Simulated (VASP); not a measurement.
# LiTi4Zn4Pt8 (a cell with a defect) in VASP: notebook

Runs on LiTi4Zn4Pt8 (a cell with a defect). Level: LDA. Tasks: single point.

Everything below comes from runs of VASP 6.6.1. Logs are shortened: lines on timing, memory, paths and dates and some standing lists are left out, and cuts for length are marked.

### Step 1. The structure

The cell holds a defect, 17 atoms: a = 6.214 Å, b = 6.214 Å, c = 6.214 Å, α = 90.00°, β = 90.00°, γ = 90.00°.

### Step 2. Single point, LDA

Input file INCAR:

```
SYSTEM = LiTi4Zn4Pt8
PREC = Accurate ; ENCUT = 520
EDIFF = 1E-6 ; ISMEAR = -1
SIGMA = 0.05 ; LREAL = Auto
LASPH = .TRUE. ; NELM = 100
ALGO = Fast ; ISIF = 2
LWAVE = .FALSE. ; LCHARG = .FALSE.
GGA = CA ; NBANDS = 104
```

Input file KPOINTS:

```
regular mesh
0
G
  2 2 2
  0 0 0
```

Input file POSCAR:

```
LiTi4Zn4Pt8
1.0
    6.2135610000      0.0000000000      0.0000000000
    0.0000000000      6.2135610000      0.0000000000
    0.0000000000      0.0000000000      6.2135610000
Ti Zn Pt Li
4 4 8 1
Direct
   -0.0260237246     -0.0548799634      0.0145005416
    0.4972671870      0.4916504401      0.0586620136
    0.3873624159      0.0705392608      0.4019434266
    0.0017220399      0.4635184237      0.5109952248
    0.5591479668      0.4404398701      0.5300503206
   -0.0352615835     -0.0159489864      0.5637829901
    0.0973515831      0.5679995738     -0.1111761838
    0.5019022103     -0.0065984707     -0.0103483333
    0.7389965271      0.7152742204      0.7949225895
    0.1806693456      0.2782945239      0.1816671632
    0.2848769007      0.2514178263      0.7213094070
    0.6736555737      0.7793598550      0.3296982197
    0.1948962922      0.7114599824      0.2683163487
    0.7837373770      0.2829778287      0.8198197459
    0.7353432275      0.1980667768      0.2845872117
    0.3228583416      0.7814037715      0.6607000398
    0.8695174957      0.5314987654      0.1273987654
```

Potentials or basis: VASP PAW LDA potentials, release 64 (Ti_sv, Zn, Pt, Li_sv).

The run is started by

```sh
$ cat potpaw_LDA.64/Ti_sv/POTCAR potpaw_LDA.64/Zn/POTCAR potpaw_LDA.64/Pt/POTCAR potpaw_LDA.64/Li_sv/POTCAR > POTCAR
$ mpirun -np 1 vasp_std > vasp.out
```

OUTCAR:

```text
SYSTEM = LiTi4Zn4Pt8
   PREC = Accurate
   ENCUT = 520
   EDIFF = 1E-6
   ISMEAR = -1
   LREAL = Auto
   LASPH = .TRUE.
   NELM = 100
   ISIF = 2
   GGA = CA

 ion  position               nearest neighbor table
   1  0.974  0.945  0.015-   9 2.46  13 2.55   7 2.59  10 2.65  14 2.70  15 2.74  17 2.74   6 2.81
                            12 2.89   8 2.95
   2  0.497  0.492  0.059-  17 2.37  10 2.49   9 2.62  14 2.66  13 2.66  12 2.69  15 2.74   7 2.74
                            11 2.89   5 2.97
   3  0.387  0.071  0.402-  10 2.28  11 2.37  15 2.42  16 2.44  12 2.58   5 2.66  13 2.66   8 2.70
                             6 2.86
   4  0.002  0.464  0.511-  13 2.47   7 2.51  17 2.56  11 2.56  10 2.60  14 2.60  15 2.73   5 2.76
                             9 2.87  16 2.96  12 3.05
   5  0.559  0.440  0.530-  11 2.39  15 2.41  14 2.48  12 2.55   9 2.62   3 2.66  16 2.70   4 2.76
                             2 2.97  13 3.26
   6  0.965  0.984  0.564-  15 2.61   9 2.61  16 2.63  12 2.65  14 2.69  11 2.77   1 2.81   3 2.86
                            13 2.88
   7  0.097  0.568  0.889-  17 2.06  16 2.39   9 2.48   4 2.51  11 2.51   1 2.59  13 2.59  10 2.61
                            14 2.67   2 2.74
   8  0.502  0.993  0.990-   9 2.57  15 2.66  16 2.67  11 2.68   3 2.70  12 2.72  14 2.72  10 2.92
                             1 2.95  13 3.12
   9  0.739  0.715  0.795-   1 2.46   7 2.48  17 2.50   8 2.57   6 2.61   2 2.62   5 2.62  14 2.70
                            16 2.75   4 2.87  12 2.95  12 3.37
  10  0.181  0.278  0.182-   3 2.28   2 2.49  17 2.52   4 2.60   7 2.61   1 2.65  13 2.75  15 2.88
                             8 2.92  11 2.94  14 3.34  11 3.42
  11  0.285  0.251  0.721-   3 2.37   5 2.39   7 2.51   4 2.56   8 2.68   6 2.77   2 2.89  10 2.94
                            16 2.95  14 3.17  14 3.18  16 3.32  10 3.42
  12  0.674  0.779  0.330-  17 2.33   5 2.55   3 2.58  15 2.64   6 2.65   2 2.69   8 2.72   1 2.89
                             9 2.95  16 3.00  13 3.03   4 3.05  13 3.29   9 3.37
  13  0.195  0.711  0.268-   4 2.47  17 2.47   1 2.55   7 2.59  16 2.60   2 2.66   3 2.66  10 2.75
                             6 2.88  12 3.03   8 3.12   5 3.26  12 3.29
  14  0.784  0.283  0.820-   5 2.48  17 2.51   4 2.60   2 2.66   7 2.67   6 2.69   1 2.70   9 2.70
                             8 2.72  15 2.95  11 3.17  11 3.18  10 3.34  15 3.38
  15  0.735  0.198  0.285-   5 2.41   3 2.42  17 2.44   6 2.61  12 2.64   8 2.66   4 2.73   1 2.74
                             2 2.74  10 2.88  14 2.95  14 3.38
  16  0.323  0.781  0.661-   7 2.39   3 2.44  13 2.60   6 2.63   8 2.67   5 2.70   9 2.75  11 2.95
                             4 2.96  12 3.00  11 3.32
  17  0.870  0.531  0.127-   7 2.06  12 2.33   2 2.37  15 2.44  13 2.47   9 2.50  14 2.51  10 2.52
                             4 2.56   1 2.74

  LATTYP: Found a simple cubic cell.
 ALAT       =     6.2135610000

  Lattice vectors:

 A1 = (   6.2135610000,   0.0000000000,   0.0000000000)
 A2 = (   0.0000000000,   6.2135610000,   0.0000000000)
 A3 = (   0.0000000000,   0.0000000000,   6.2135610000)

Analysis of symmetry for initial positions (statically):
=====================================================================
 Subroutine PRICEL returns:
 Original cell was already a primitive cell.

 Routine SETGRP: Setting up the symmetry group for a
 simple cubic supercell.

 Subroutine GETGRP returns: Found  1 space group operations
 (whereof  1 operations were pure point group operations)
 out of a pool of 48 trial point group operations.

The static configuration has the point symmetry C_1 .

Analysis of symmetry for dynamics (positions and initial velocities):
=====================================================================
 Subroutine PRICEL returns:
 Original cell was already a primitive cell.

 Routine SETGRP: Setting up the symmetry group for a
 simple cubic supercell.

 Subroutine GETGRP returns: Found  1 space group operations
 (whereof  1 operations were pure point group operations)
 out of a pool of 48 trial point group operations.

The dynamic configuration has the point symmetry C_1 .

 Subroutine INISYM returns: Found  1 space group operations
 (whereof  1 operations are pure point group operations),
 and found     1 'primitive' translations

----------------------------------------------------------------------------------------

                                     Primitive cell

  volume of cell :     239.8953

  direct lattice vectors                    reciprocal lattice vectors
     6.213561000  0.000000000  0.000000000     0.160938309  0.000000000  0.000000000
     0.000000000  6.213561000  0.000000000     0.000000000  0.160938309  0.000000000
[... 57 lines left out ...]
     0.000000000  0.000000000  0.080469154     0.000000000  0.000000000  0.500000000

  Length of vectors
     0.080469154  0.080469154  0.080469154

  Shift w.r.t. Gamma in fractional coordinates (k-lattice)
     0.000000000  0.000000000  0.000000000

 Subroutine IBZKPT returns following result:
 ===========================================

 Found      8 irreducible k-points:

 Following reciprocal coordinates:
            Coordinates               Weight
  0.000000  0.000000  0.000000      1.000000
  0.500000  0.000000  0.000000      1.000000
  0.000000  0.500000  0.000000      1.000000
  0.000000  0.000000  0.500000      1.000000
  0.500000  0.500000  0.000000      1.000000
  0.000000  0.500000  0.500000      1.000000
  0.500000  0.000000  0.500000      1.000000
  0.500000  0.500000  0.500000      1.000000
   k-points           NKPTS =      8   k-points in BZ     NKDIM =      8   number of bands    NBANDS=    104
   number of dos      NEDOS =    301   number of ions     NIONS =     17
   total plane-waves  NPLWV = 110592
   dimension x,y,z NGX =    48 NGY =   48 NGZ =   48
   dimension x,y,z NGXF=    96 NGYF=   96 NGZF=   96
   ions per type =               4   4   8   1
   NGX,Y,Z   is equivalent  to a cutoff of  12.84, 12.84, 12.84 a.u.
   NGXF,Y,Z  is equivalent  to a cutoff of  25.69, 25.69, 25.69 a.u.
 SYSTEM =  LiTi4Zn4Pt8
   PREC   = accura    normal or accurate (medium, high low for compatibility)
   ISTART =      0    job   : 0-new  1-cont  2-samecut
   ICHARG =      2    charge: 1-file 2-atom 10-const
   ISPIN  =      1    spin polarized calculation?
   LNONCOLLINEAR =      F non collinear calculations
   LSORBIT =      F    spin-orbit coupling
   LASPH  =      T    aspherical Exc in radial PAW
   ENCUT  =  520.0 eV  38.22 Ry    6.18 a.u.  11.55 11.55 11.55*2*pi/ulx,y,z
   NELM   =    100;   NELMIN=  2; NELMDL= -5     # of ELM steps
   EDIFF  = 0.1E-05   stopping-criterion for ELM
   LREAL  =      T    real-space projection
   EDIFFG = 0.1E-04   stopping-criterion for IOM
   NSW    =      0    number of steps for IOM
   IBRION =     -1    ionic relax: 0-MD 1-quasi-New 2-CG
   NFREE  =      0    steps in history (QN), initial steepest desc. (CG)
   ISIF   =      2    stress and relaxation
   ISYM   =      2    0-nonsym 1-usesym 2-fastsym
   POTIM  = 0.5000    time-step for ionic-motion
   TEBEG  =    0.0;   TEEND  =   0.0 temperature during run
   PSTRESS=    0.0 pullay stress
   NELECT =     179.0000    total number of electrons
   NUPDOWN=      -1.0000    fix difference up-down
   EMIN   =  10.00;   EMAX   =-10.00  energy-range for DOS
   EFERMI =   0.00;   METHOD = LEGACY
   ISMEAR =    -1;   SIGMA  =   0.05  broadening in eV -4-tet -1-fermi 0-gaus
   EFERMI_NEDOS =   21; number of points for ismear=-14 and -15
   IALGO  =     68    algorithm
   IMIX   =      4    mixing-type and parameters
     AMIX     =   0.40;   BMIX     =  1.00
     AMIX_MAG =   1.60;   BMIX_MAG =  1.00
  volume/ion in A,a.u.               =      14.11        95.23
  Fermi-wavevector in a.u.,A,eV,Ry     =   1.484859  2.805977 29.998218  2.204807
  Thomas-Fermi vector in A             =   2.598343
   LORBIT       =      0    0 simple, 1 ext, 2 COOP (PROOUT), +10 PAW based schemes
   GGA     = CA    functional components
   LHFCALC =     F    Hartree Fock is set to
   AEXX    =    0.0000 exact exchange contribution
   IVDW    =     0    specifies the selected vdW correction
   LEPSILON=     F    determine dielectric tensor
   LRPA    =     F    only Hartree local field effects (RPA)
 non-spin polarized calculation
 RMM-DIIS sequential band-by-band and
  energy-cutoff  :      520.00
  volume of cell :      239.90
 maximum number of plane-waves:      6488
 NGX is ok and might be reduce to    48
   NGX = 23   NGY = 23   NGZ = 23

 number of electron     179.0000022 magnetization

 Free energy of the ion-electron system (eV)
  ---------------------------------------------------
  ext. energy  EPLUGINS =         0.00000000
  ---------------------------------------------------
  free energy    TOTEN  =      -112.62461012 eV

  energy without entropy =     -112.56366328  energy(sigma->0) =     -112.59413670

 E-fermi :   9.1242     XC(G=0): -13.0322

 val. band max:        9.0910547752   @ k =   0.5000   0.0000   0.5000
 cond. band min:       9.1405520659   @ k =   0.5000   0.5000   0.5000
 fundamental gap:      0.0494972907
 Fermi energy:         9.1241784146

 k-point     1 :       0.0000    0.0000    0.0000
  band No.  band energies     occupation
      1     -47.6820      2.00000
      2     -47.6550      2.00000
      3     -47.5736      2.00000
      4     -47.2016      2.00000
      5     -35.0643      2.00000
      6     -24.3750      2.00000
[... 821 lines left out ...]
    100      10.7536      0.00000
    101      10.9614      0.00000
 [bands above 101 left out]

------------------------ aborting loop because EDIFF is reached ----------------------------------------

  FORCE on cell =-STRESS in cart. coord.  units (eV):
  Direction    XX          YY          ZZ          XY          YZ          ZX
  --------------------------------------------------------------------------------------
  -------------------------------------------------------------------------------------
  Total       11.7441492     15.7983690     17.1772866      0.7472483     -2.2679654     -2.8246335
  in kB       78.4350983    105.5118254    114.7211378      4.9906122    -15.1469539    -18.8647473
  external PRESSURE =      99.5560205 kB  Pullay stress =       0.0000000 kB

 VOLUME and BASIS-vectors are now :
 -----------------------------------------------------------------------------
  energy-cutoff  :      520.00
  volume of cell :      239.90
      direct lattice vectors                 reciprocal lattice vectors
     6.213561000  0.000000000  0.000000000     0.160938309  0.000000000  0.000000000
     0.000000000  6.213561000  0.000000000     0.000000000  0.160938309  0.000000000
     0.000000000  0.000000000  6.213561000     0.000000000  0.000000000  0.160938309

 POSITION                                       TOTAL-FORCE (eV/Angst)
 -----------------------------------------------------------------------------------
      6.05186      5.87256      0.09010         0.280700      0.884447      0.802961
      3.08980      3.05490      0.36450        -0.178003      0.058737     -0.304488
      2.40690      0.43830      2.49750         0.537833     -0.743857      0.184871
      0.01070      2.88010      3.17510        -0.355625     -0.109022     -0.146489
      3.47430      2.73670      3.29350        -0.549621      1.611390     -0.334993
      5.99446      6.11446      3.50310         0.111636      0.184534     -0.285382
[... 9 lines left out ...]
      2.00610      4.85530      4.10530         0.894201     -0.003260      0.871372
      5.40280      3.30250      0.79160        -0.232829     -0.280208      0.583676
 -----------------------------------------------------------------------------------
    total drift:                               -0.000388     -0.024262      0.004701

  FREE ENERGIE OF THE ION-ELECTRON SYSTEM (eV)
  ---------------------------------------------------
  free  energy   TOTEN  =      -112.6246101247 eV

  energy  without entropy=     -112.5636632783  energy(sigma->0) =     -112.59413670
```

Wall time 25 min (1 thread of Intel Xeon Platinum 8488C (Sapphire Rapids), shared host); peak memory 0.32 GiB.

Results:

```yaml
Free_energy: -112.6246 eV
Largest_force: 2.903 eV/Å
Band_gap_on_the_k_mesh: none (metal or under the smearing width)
```

Forces in eV/Å, atoms in the order of the input:
```
Ti   0.281  0.884  0.803
Ti  -0.178  0.059 -0.304
Ti   0.538 -0.744  0.185
Ti  -0.356 -0.109 -0.146
Zn  -0.550  1.611 -0.335
Zn   0.112  0.185 -0.285
Zn   0.864 -0.304  0.229
Zn  -0.332  0.021 -0.358
Pt  -0.578  0.342 -1.061
Pt  -1.744 -0.285 -1.506
Pt  -1.346 -0.762  2.457
Pt  -0.348 -0.304  0.284
Pt   0.623  0.319 -1.244
Pt   0.663 -0.951  1.210
Pt   1.688  0.322 -1.382
Pt   0.894 -0.003  0.871
Li  -0.233 -0.280  0.584
```

Caveat: the k mesh is coarse (spacing up to 0.51 Å⁻¹), so the values aren't converged; the cutoff is under 1.25 times the usual one of these potentials, so pressure, stress and relaxed cells hold a basis-set (Pulay) error.

### Step 3. Single point, LDA

Input file INCAR:

```
  PREC = Accurate
  ENCUT = 520
  EDIFF = 1E-6
  ISMEAR = -1
  SIGMA = 0.05
  LREAL = Auto
  LASPH = True
  NELM = 100
  ALGO = Fast
  ISIF = 2
  LWAVE = False
  LCHARG = True
  LELF = True
  LVHAR = True
  NBANDS = 104
```

Input file KPOINTS:

```
Automatic mesh
0
Gamma
  2 2 2
```

Input file POSCAR:

```
LiTi4Zn4Pt8
1.0
    6.2135610000      0.0000000000      0.0000000000
    0.0000000000      6.2135610000      0.0000000000
    0.0000000000      0.0000000000      6.2135610000
Ti Zn Pt Li
4 4 8 1
Direct
    0.0232233980     -0.0552179338     -0.0052465889
    0.5002284519      0.4996329802      0.0341350153
    0.4213847744      0.0774917958      0.4118411326
   -0.0507760365      0.4714044008      0.5120735115
    0.5166280656      0.4915860647      0.5277328089
   -0.0346339241     -0.0316887530      0.5267028038
    0.1049317774      0.5635093950     -0.1026947350
    0.5028195587      0.0188136883     -0.0265226333
    0.7400909076      0.7243511410      0.8058663945
    0.1637547294      0.2569058226      0.1732822773
    0.2558114421      0.2297072484      0.7486367318
    0.6731727587      0.7810658011      0.2938894460
    0.2018971086      0.7005483651      0.2756068541
    0.8035006013      0.2721788681      0.8245030507
    0.7564905213      0.2111671552      0.2733537178
    0.3232606874      0.7975297901      0.6898781552
    0.8689863993      0.5428931976      0.1259664144
```

Potentials or basis: VASP PAW LDA potentials, release 64 (Ti_sv, Zn, Pt, Li_sv).

The run is started by

```sh
$ cat potpaw_LDA.64/Ti_sv/POTCAR potpaw_LDA.64/Zn/POTCAR potpaw_LDA.64/Pt/POTCAR potpaw_LDA.64/Li_sv/POTCAR > POTCAR
$ mpirun -np 1 vasp_std > vasp.out
```

Wall time 22 min (1 thread of Intel Xeon Platinum 8488C (Sapphire Rapids), shared host); peak memory 0.32 GiB.

It converged, with:

```
Free energy            : -112.7717 eV
Largest force          : 1.758 eV/Å
Band gap on the k mesh : none (metal or under the smearing width)
```

Forces on the atoms (eV/Å):
```
Ti  -0.453  0.433  0.532
Ti  -1.067 -0.947  0.236
Ti  -1.089  0.128  0.407
Ti   1.285  0.217 -0.204
Zn  -0.223 -1.230 -0.087
Zn   0.415  0.259  0.270
Zn   0.294 -0.801 -0.456
Zn   0.454 -0.038  0.791
Pt   0.060  0.051 -1.165
Pt   1.246  0.740  0.994
Pt  -0.247  0.479 -1.282
Pt  -0.618  0.623  0.496
Pt   0.785  0.131 -0.152
Pt  -0.079 -0.168  0.320
Pt  -1.055  0.349 -0.391
Pt  -0.076  0.333 -0.415
Li   0.369 -0.560  0.107
```

Levels at points of the mesh, in eV from the Fermi level:
```tsv
k point	band 85	band 86	band 87	band 88	band 89	band 90	band 91	band 92	band 93	band 94
(0.00, 0.00, 0.00)	-0.84	-0.71	-0.54	-0.45	-0.25	-0.13	0.05	0.20	0.39	0.46
(0.50, 0.00, 0.00)	-0.97	-0.89	-0.62	-0.54	-0.45	-0.41	0.01	0.22	0.42	0.71
(0.00, 0.50, 0.00)	-1.10	-0.89	-0.71	-0.58	-0.38	-0.22	-0.07	0.42	0.56	0.79
(0.00, 0.00, 0.50)	-1.05	-0.85	-0.73	-0.56	-0.35	-0.24	-0.03	0.22	0.51	0.84
(0.50, 0.50, 0.00)	-1.10	-1.00	-0.82	-0.62	-0.36	0.17	0.56	0.77	0.85	0.94
(0.00, 0.50, 0.50)	-1.24	-0.97	-0.88	-0.62	-0.29	0.21	0.48	0.67	0.78	1.00
(0.50, 0.00, 0.50)	-1.30	-1.01	-0.92	-0.56	-0.29	0.39	0.45	0.76	0.81	0.90
(0.50, 0.50, 0.50)	-1.95	-0.27	-0.05	0.12	0.25	0.38	0.59	0.80	0.93	0.95
```

Caveat: the k mesh is coarse (spacing up to 0.51 Å⁻¹), so the values aren't converged; the cutoff is under 1.25 times the usual one of these potentials, so pressure, stress and relaxed cells hold a basis-set (Pulay) error. Spin-orbit coupling is left out, which matters for the levels of Pt.

(Continued in part 2 of 2.)
